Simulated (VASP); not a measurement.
# ScGa3 (Pm-3m) in VASP: further runs

Runs on ScGa3. Level: r2SCAN. Tasks: single point.

Everything below comes from runs of VASP 6.6.1. Logs are shortened: lines on timing, memory, paths and dates and some standing lists are left out, and cuts for length are marked.

## Step 1: The cell of the first run

The structure is cubic, space group Pm-3m (No. 221). Conventional cell: a = 3.996 Å, b = 3.996 Å, c = 3.996 Å, α = 90.00°, β = 90.00°, γ = 90.00°. Within 3.7 Å of Sc (site symmetry m-3m) lie 12 Ga at 2.83 Å. Within 3.7 Å of Ga (site symmetry 4/mmm) lie 4 Sc at 2.83 Å and 8 Ga at 2.83 Å.

## Step 2: Single point, r2SCAN

The input, POSCAR:

```
ScGa3
1.0
    3.9960891400      0.0000000000      0.0000000000
    0.0000000000      3.9960891400      0.0000000000
    0.0000000000      0.0000000000      3.9960891400
Sc Ga
1 3
Direct
    0.0000000000      0.0000000000      0.0000000000
    0.0000000000      0.5000000000      0.5000000000
    0.5000000000      0.0000000000      0.5000000000
    0.5000000000      0.5000000000      0.0000000000
```

The input, INCAR.step1:

```
  PREC = Accurate
  ENCUT = 520
  ISMEAR = -1
  SIGMA = 0.1
  LREAL = F
  LASPH = T
  NELM = 60
  NBANDS = 33
  GGA = PE
  ALGO = Normal
  EDIFF = 1E-4
  LWAVE = T
  LCHARG = F
```

The input, INCAR.step2:

```
  PREC = Accurate
  ENCUT = 520
  EDIFF = 1E-6
  ISMEAR = -1
  SIGMA = 0.1
  LREAL = F
  LASPH = T
  NELM = 60
  ALGO = Normal
  ISIF = 2
  LWAVE = F
  LCHARG = F
  METAGGA = R2SCAN
  LMIXTAU = T
  NBANDS = 33
  ISTART = 1
```

The input, KPOINTS:

```
regular mesh
0
Gamma
  8 8 8
```

Potentials or basis: VASP PAW PBE potentials, release 64 (Sc_sv, Ga_d).

Started as:

```console
$ cat potpaw_PBE.64/Sc_sv/POTCAR potpaw_PBE.64/Ga_d/POTCAR > POTCAR
$ cp INCAR.step1 INCAR
$ mpirun -np 1 vasp_std > vasp.out
$ cp INCAR.step2 INCAR
$ mpirun -np 1 vasp_std > vasp.out
```

OUTCAR:

```text
PREC = Accurate
   ENCUT = 520
   EDIFF = 1E-6
   ISMEAR = -1
   LREAL = F
   LASPH = T
   NELM = 60
   ISIF = 2
   METAGGA = R2SCAN
   ISTART = 1

 ion  position               nearest neighbor table
   1  0.000  0.000  0.000-   2 2.83   3 2.83   4 2.83   2 2.83   3 2.83   2 2.83   4 2.83   2 2.83
                             3 2.83   4 2.83   3 2.83   4 2.83
   2  0.000  0.500  0.500-   1 2.83   3 2.83   4 2.83   1 2.83   4 2.83   1 2.83   3 2.83   1 2.83
                             3 2.83   4 2.83   4 2.83   3 2.83
   3  0.500  0.000  0.500-   1 2.83   2 2.83   4 2.83   1 2.83   4 2.83   2 2.83   4 2.83   4 2.83
                             1 2.83   2 2.83   1 2.83   2 2.83
   4  0.500  0.500  0.000-   1 2.83   2 2.83   3 2.83   2 2.83   3 2.83   1 2.83   3 2.83   3 2.83
                             1 2.83   2 2.83   2 2.83   1 2.83

  LATTYP: Found a simple cubic cell.
 ALAT       =     3.9960891400

  Lattice vectors:

 A1 = (   3.9960891400,   0.0000000000,   0.0000000000)
 A2 = (   0.0000000000,   3.9960891400,   0.0000000000)
 A3 = (   0.0000000000,   0.0000000000,   3.9960891400)

Analysis of symmetry for initial positions (statically):
=====================================================================
 Subroutine PRICEL returns:
 Original cell was already a primitive cell.

 Routine SETGRP: Setting up the symmetry group for a
 simple cubic supercell.

 Subroutine GETGRP returns: Found 48 space group operations
 (whereof 48 operations were pure point group operations)
 out of a pool of 48 trial point group operations.

The static configuration has the point symmetry O_h .

Analysis of symmetry for dynamics (positions and initial velocities):
=====================================================================
 Subroutine PRICEL returns:
 Original cell was already a primitive cell.

 Routine SETGRP: Setting up the symmetry group for a
 simple cubic supercell.

 Subroutine GETGRP returns: Found 48 space group operations
 (whereof 48 operations were pure point group operations)
 out of a pool of 48 trial point group operations.

The dynamic configuration has the point symmetry O_h .

 Subroutine INISYM returns: Found 48 space group operations
 (whereof 48 operations are pure point group operations),
 and found     1 'primitive' translations

----------------------------------------------------------------------------------------

                                     Primitive cell

  volume of cell :      63.8125

  direct lattice vectors                    reciprocal lattice vectors
     3.996089140  0.000000000  0.000000000     0.250244668  0.000000000  0.000000000
     0.000000000  3.996089140  0.000000000     0.000000000  0.250244668  0.000000000
     0.000000000  0.000000000  3.996089140     0.000000000  0.000000000  0.250244668

  length of vectors
     3.996089140  3.996089140  3.996089140     0.250244668  0.250244668  0.250244668

  position of ions in fractional coordinates (direct lattice)
     0.000000000  0.000000000  0.000000000
     0.000000000  0.500000000  0.500000000
     0.500000000  0.000000000  0.500000000
     0.500000000  0.500000000  0.000000000

  ion indices of the primitive-cell ions
   primitive index   ion index
                 1           1
                 2           2
                 3           3
                 4           4

----------------------------------------------------------------------------------------

 KPOINTS: regular mesh

Automatic generation of k-mesh.
 Grid dimensions read from file:
 generate k-points for:    8    8    8

 Generating k-lattice:

  Cartesian coordinates                     Fractional coordinates (reciprocal lattice)
     0.031280583  0.000000000  0.000000000     0.125000000  0.000000000  0.000000000
     0.000000000  0.031280583  0.000000000     0.000000000  0.125000000  0.000000000
     0.000000000  0.000000000  0.031280583     0.000000000  0.000000000  0.125000000

  Length of vectors
     0.031280583  0.031280583  0.031280583

  Shift w.r.t. Gamma in fractional coordinates (k-lattice)
     0.000000000  0.000000000  0.000000000

 Subroutine IBZKPT returns following result:
 ===========================================

 Found     35 irreducible k-points:

 Following reciprocal coordinates:
            Coordinates               Weight
  0.000000  0.000000  0.000000      1.000000
  0.125000  0.000000  0.000000      6.000000
  0.250000  0.000000  0.000000      6.000000
  0.375000  0.000000  0.000000      6.000000
  0.500000  0.000000  0.000000      3.000000
  0.125000  0.125000  0.000000     12.000000
[... 16 lines left out ...]
  0.375000  0.375000  0.125000     24.000000
  0.500000  0.375000  0.125000     24.000000
 [... further k-points ...]
   k-points           NKPTS =     35   k-points in BZ     NKDIM =     35   number of bands    NBANDS=     33
   number of dos      NEDOS =    301   number of ions     NIONS =      4
   total plane-waves  NPLWV =  27000
   dimension x,y,z NGX =    30 NGY =   30 NGZ =   30
   dimension x,y,z NGXF=    60 NGYF=   60 NGZF=   60
   ions per type =               1   3
   NGX,Y,Z   is equivalent  to a cutoff of  12.48, 12.48, 12.48 a.u.
   NGXF,Y,Z  is equivalent  to a cutoff of  24.96, 24.96, 24.96 a.u.
 SYSTEM =  unknown system
   PREC   = accura    normal or accurate (medium, high low for compatibility)
   ISTART =      1    job   : 0-new  1-cont  2-samecut
   ICHARG =      0    charge: 1-file 2-atom 10-const
   ISPIN  =      1    spin polarized calculation?
   LNONCOLLINEAR =      F non collinear calculations
   LSORBIT =      F    spin-orbit coupling
   LASPH  =      T    aspherical Exc in radial PAW
   ENCUT  =  520.0 eV  38.22 Ry    6.18 a.u.   7.43  7.43  7.43*2*pi/ulx,y,z
   NELM   =     60;   NELMIN=  2; NELMDL=  0     # of ELM steps
   EDIFF  = 0.1E-05   stopping-criterion for ELM
   LREAL  =      F    real-space projection
[... 7 lines left out ...]
   TEBEG  =    0.0;   TEEND  =   0.0 temperature during run
   PSTRESS=    0.0 pullay stress
   NELECT =      50.0000    total number of electrons
   NUPDOWN=      -1.0000    fix difference up-down
   EMIN   =  10.00;   EMAX   =-10.00  energy-range for DOS
   EFERMI =   0.00;   METHOD = LEGACY
   ISMEAR =    -1;   SIGMA  =   0.10  broadening in eV -4-tet -1-fermi 0-gaus
   EFERMI_NEDOS =   21; number of points for ismear=-14 and -15
   IALGO  =     38    algorithm
   IMIX   =      4    mixing-type and parameters
     AMIX     =   0.40;   BMIX     =  1.00
     AMIX_MAG =   1.60;   BMIX_MAG =  1.00
  volume/ion in A,a.u.               =      15.95       107.66
  Fermi-wavevector in a.u.,A,eV,Ry     =   1.509256  2.852081 30.992093  2.277855
  Thomas-Fermi vector in A             =   2.619602
   LORBIT       =      0    0 simple, 1 ext, 2 COOP (PROOUT), +10 PAW based schemes
   METAGGA = R2SCAN    functional components
   LHFCALC =     F    Hartree Fock is set to
   AEXX    =    0.0000 exact exchange contribution
   IVDW    =     0    specifies the selected vdW correction
   LEPSILON=     F    determine dielectric tensor
   LRPA    =     F    only Hartree local field effects (RPA)
 non-spin polarized calculation
  energy-cutoff  :      520.00
  volume of cell :       63.81
 maximum number of plane-waves:      1747
 NGX is ok and might be reduce to    30
   NGX = 15   NGY = 15   NGZ = 15

 number of electron      49.9999988 magnetization

 Free energy of the ion-electron system (eV)
  ---------------------------------------------------
  ext. energy  EPLUGINS =         0.00000000
  ---------------------------------------------------
  free energy    TOTEN  =       -47.72385091 eV

  energy without entropy =      -47.67923823  energy(sigma->0) =      -47.70154457

 E-fermi :   7.2215     XC(G=0): -13.0396

 val. band max:        7.1883366435   @ k =   0.5000   0.2500   0.0000
 cond. band min:       7.2322457116   @ k =   0.3750   0.1250   0.0000
 fundamental gap:      0.0439090682
 Fermi energy:         7.2215373399

 k-point     1 :       0.0000    0.0000    0.0000
  band No.  band energies     occupation
      1     -44.0893      2.00000
      2     -21.8311      2.00000
      3     -21.8311      2.00000
      4     -21.8311      2.00000
      5      -8.7274      2.00000
      6      -8.7051      2.00000
[... 25 lines left out ...]
     32      12.5577      0.00000
     33      12.5577      0.00000

 k-point     2 :       0.1250    0.0000    0.0000
  band No.  band energies     occupation
      1     -44.0890      2.00000
      2     -21.8383      2.00000
      3     -21.8308      2.00000
      4     -21.8308      2.00000
      5      -8.7108      2.00000
      6      -8.6999      2.00000
[... 25 lines left out ...]
     32      12.7860      0.00000
     33      12.7860      0.00000

 k-point     3 :       0.2500    0.0000    0.0000
  band No.  band energies     occupation
      1     -44.0883      2.00000
      2     -21.8558      2.00000
      3     -21.8302      2.00000
      4     -21.8302      2.00000
      5      -8.6867      2.00000
      6      -8.6664      2.00000
[... 25 lines left out ...]
     32      12.6886      0.00000
     33      13.2314      0.00000

 k-point     4 :       0.3750    0.0000    0.0000
  band No.  band energies     occupation
      1     -44.0876      2.00000
      2     -21.8732      2.00000
      3     -21.8296      2.00000
      4     -21.8296      2.00000
      5      -8.6722      2.00000
      6      -8.6119      2.00000
[... 25 lines left out ...]
     32      11.9501      0.00000
     33      12.5576      0.00000

 k-point     5 :       0.5000    0.0000    0.0000
  band No.  band energies     occupation
      1     -44.0873      2.00000
      2     -21.8804      2.00000
      3     -21.8293      2.00000
      4     -21.8293      2.00000
      5      -8.6658      2.00000
      6      -8.5847      2.00000
[... 604 lines left out ...]
 k-point    22 :       0.5000    0.2500    0.1250
  band No.  band energies     occupation
      1     -44.0861      2.00000
      2     -21.8750      2.00000
      3     -21.8500      2.00000
      4     -21.8341      2.00000
      5      -8.6169      2.00000
      6      -8.5478      2.00000
[... 25 lines left out ...]
     32      13.0514      0.00000
     33      13.7542      0.00000

 k-point    23 :       0.3750    0.3750    0.1250
  band No.  band energies     occupation
      1     -44.0857      2.00000
      2     -21.8667      2.00000
      3     -21.8650      2.00000
      4     -21.8335      2.00000
      5      -8.6020      2.00000
      6      -8.5627      2.00000
[... 25 lines left out ...]
     32      12.0518      0.00000
     33      14.5384      0.00000

 k-point    24 :       0.5000    0.3750    0.1250
  band No.  band energies     occupation
      1     -44.0854      2.00000
      2     -21.8720      2.00000
      3     -21.8647      2.00000
      4     -21.8331      2.00000
      5      -8.5796      2.00000
      6      -8.5528      2.00000
[... 25 lines left out ...]
     32      12.9844      0.00000
     33      13.3798      0.00000

 [... further k-points ...]

------------------------ aborting loop because EDIFF is reached ----------------------------------------

  FORCE on cell =-STRESS in cart. coord.  units (eV):
  Direction    XX          YY          ZZ          XY          YZ          ZX
  --------------------------------------------------------------------------------------
  -------------------------------------------------------------------------------------
  Total        2.3118491      2.3118491      2.3118491      0.0000000     -0.0000000      0.0000000
  in kB       58.0449661     58.0449661     58.0449661      0.0000000     -0.0000000      0.0000000
  external PRESSURE =      58.0449661 kB  Pullay stress =       0.0000000 kB

 VOLUME and BASIS-vectors are now :
 -----------------------------------------------------------------------------
  energy-cutoff  :      520.00
  volume of cell :       63.81
      direct lattice vectors                 reciprocal lattice vectors
     3.996089140  0.000000000  0.000000000     0.250244668  0.000000000  0.000000000
     0.000000000  3.996089140  0.000000000     0.000000000  0.250244668  0.000000000
     0.000000000  0.000000000  3.996089140     0.000000000  0.000000000  0.250244668

 POSITION                                       TOTAL-FORCE (eV/Angst)
 -----------------------------------------------------------------------------------
      0.00000      0.00000      0.00000         0.000000      0.000000      0.000000
      0.00000      1.99804      1.99804         0.000000      0.000000      0.000000
      1.99804      0.00000      1.99804         0.000000      0.000000      0.000000
      1.99804      1.99804      0.00000         0.000000      0.000000      0.000000
 -----------------------------------------------------------------------------------
    total drift:                                0.000000      0.000000     -0.000000

  FREE ENERGIE OF THE ION-ELECTRON SYSTEM (eV)
  ---------------------------------------------------
  free  energy   TOTEN  =       -47.7238509143 eV

  energy  without entropy=      -47.6792382318  energy(sigma->0) =      -47.70154457
```

Run time: 1.7 min. Hardware: 1 thread of Intel Xeon 6975P-C (Granite Rapids), shared host; peak memory 0.21 GiB.

Results:

| Item | Value |
| --- | --- |
| Free energy | -47.7239 eV |
| Pressure | 5.8 GPa |
| Band gap on the k mesh | zero (bands 25 and 26 overlap by 3.97 eV) |

Levels at points of the mesh, in eV from the Fermi level:
| k point | band 21 | band 22 | band 23 | band 24 | band 25 | band 26 | band 27 | band 28 | band 29 | band 30 |
| --- | --- | --- | --- | --- | --- | --- | --- | --- | --- | --- |
| (0.00, 0.00, 0.00) | -3.38 | -3.38 | -2.45 | -2.45 | -2.45 | 1.90 | 1.90 | 1.90 | 3.48 | 4.24 |
| (0.50, 0.00, 0.00) | -9.02 | -2.09 | -2.09 | -1.51 | -0.94 | 1.43 | 1.43 | 2.03 | 2.24 | 2.68 |
| (0.50, 0.50, 0.00) | -7.17 | -7.17 | -5.05 | -0.65 | -0.65 | 1.55 | 1.95 | 2.63 | 2.64 | 3.62 |
| (0.50, 0.50, 0.50) | -6.16 | -6.16 | -5.26 | -3.67 | -3.67 | -3.67 | 2.86 | 2.92 | 2.92 | 4.21 |

Caveat: the cell stands under pressure; the PAW data sets were made with another functional, which shifts forces and pressure a little.

[end of part 1 of 2]

The gap in the log of VASP goes by the Fermi energy; the results here count the filled bands.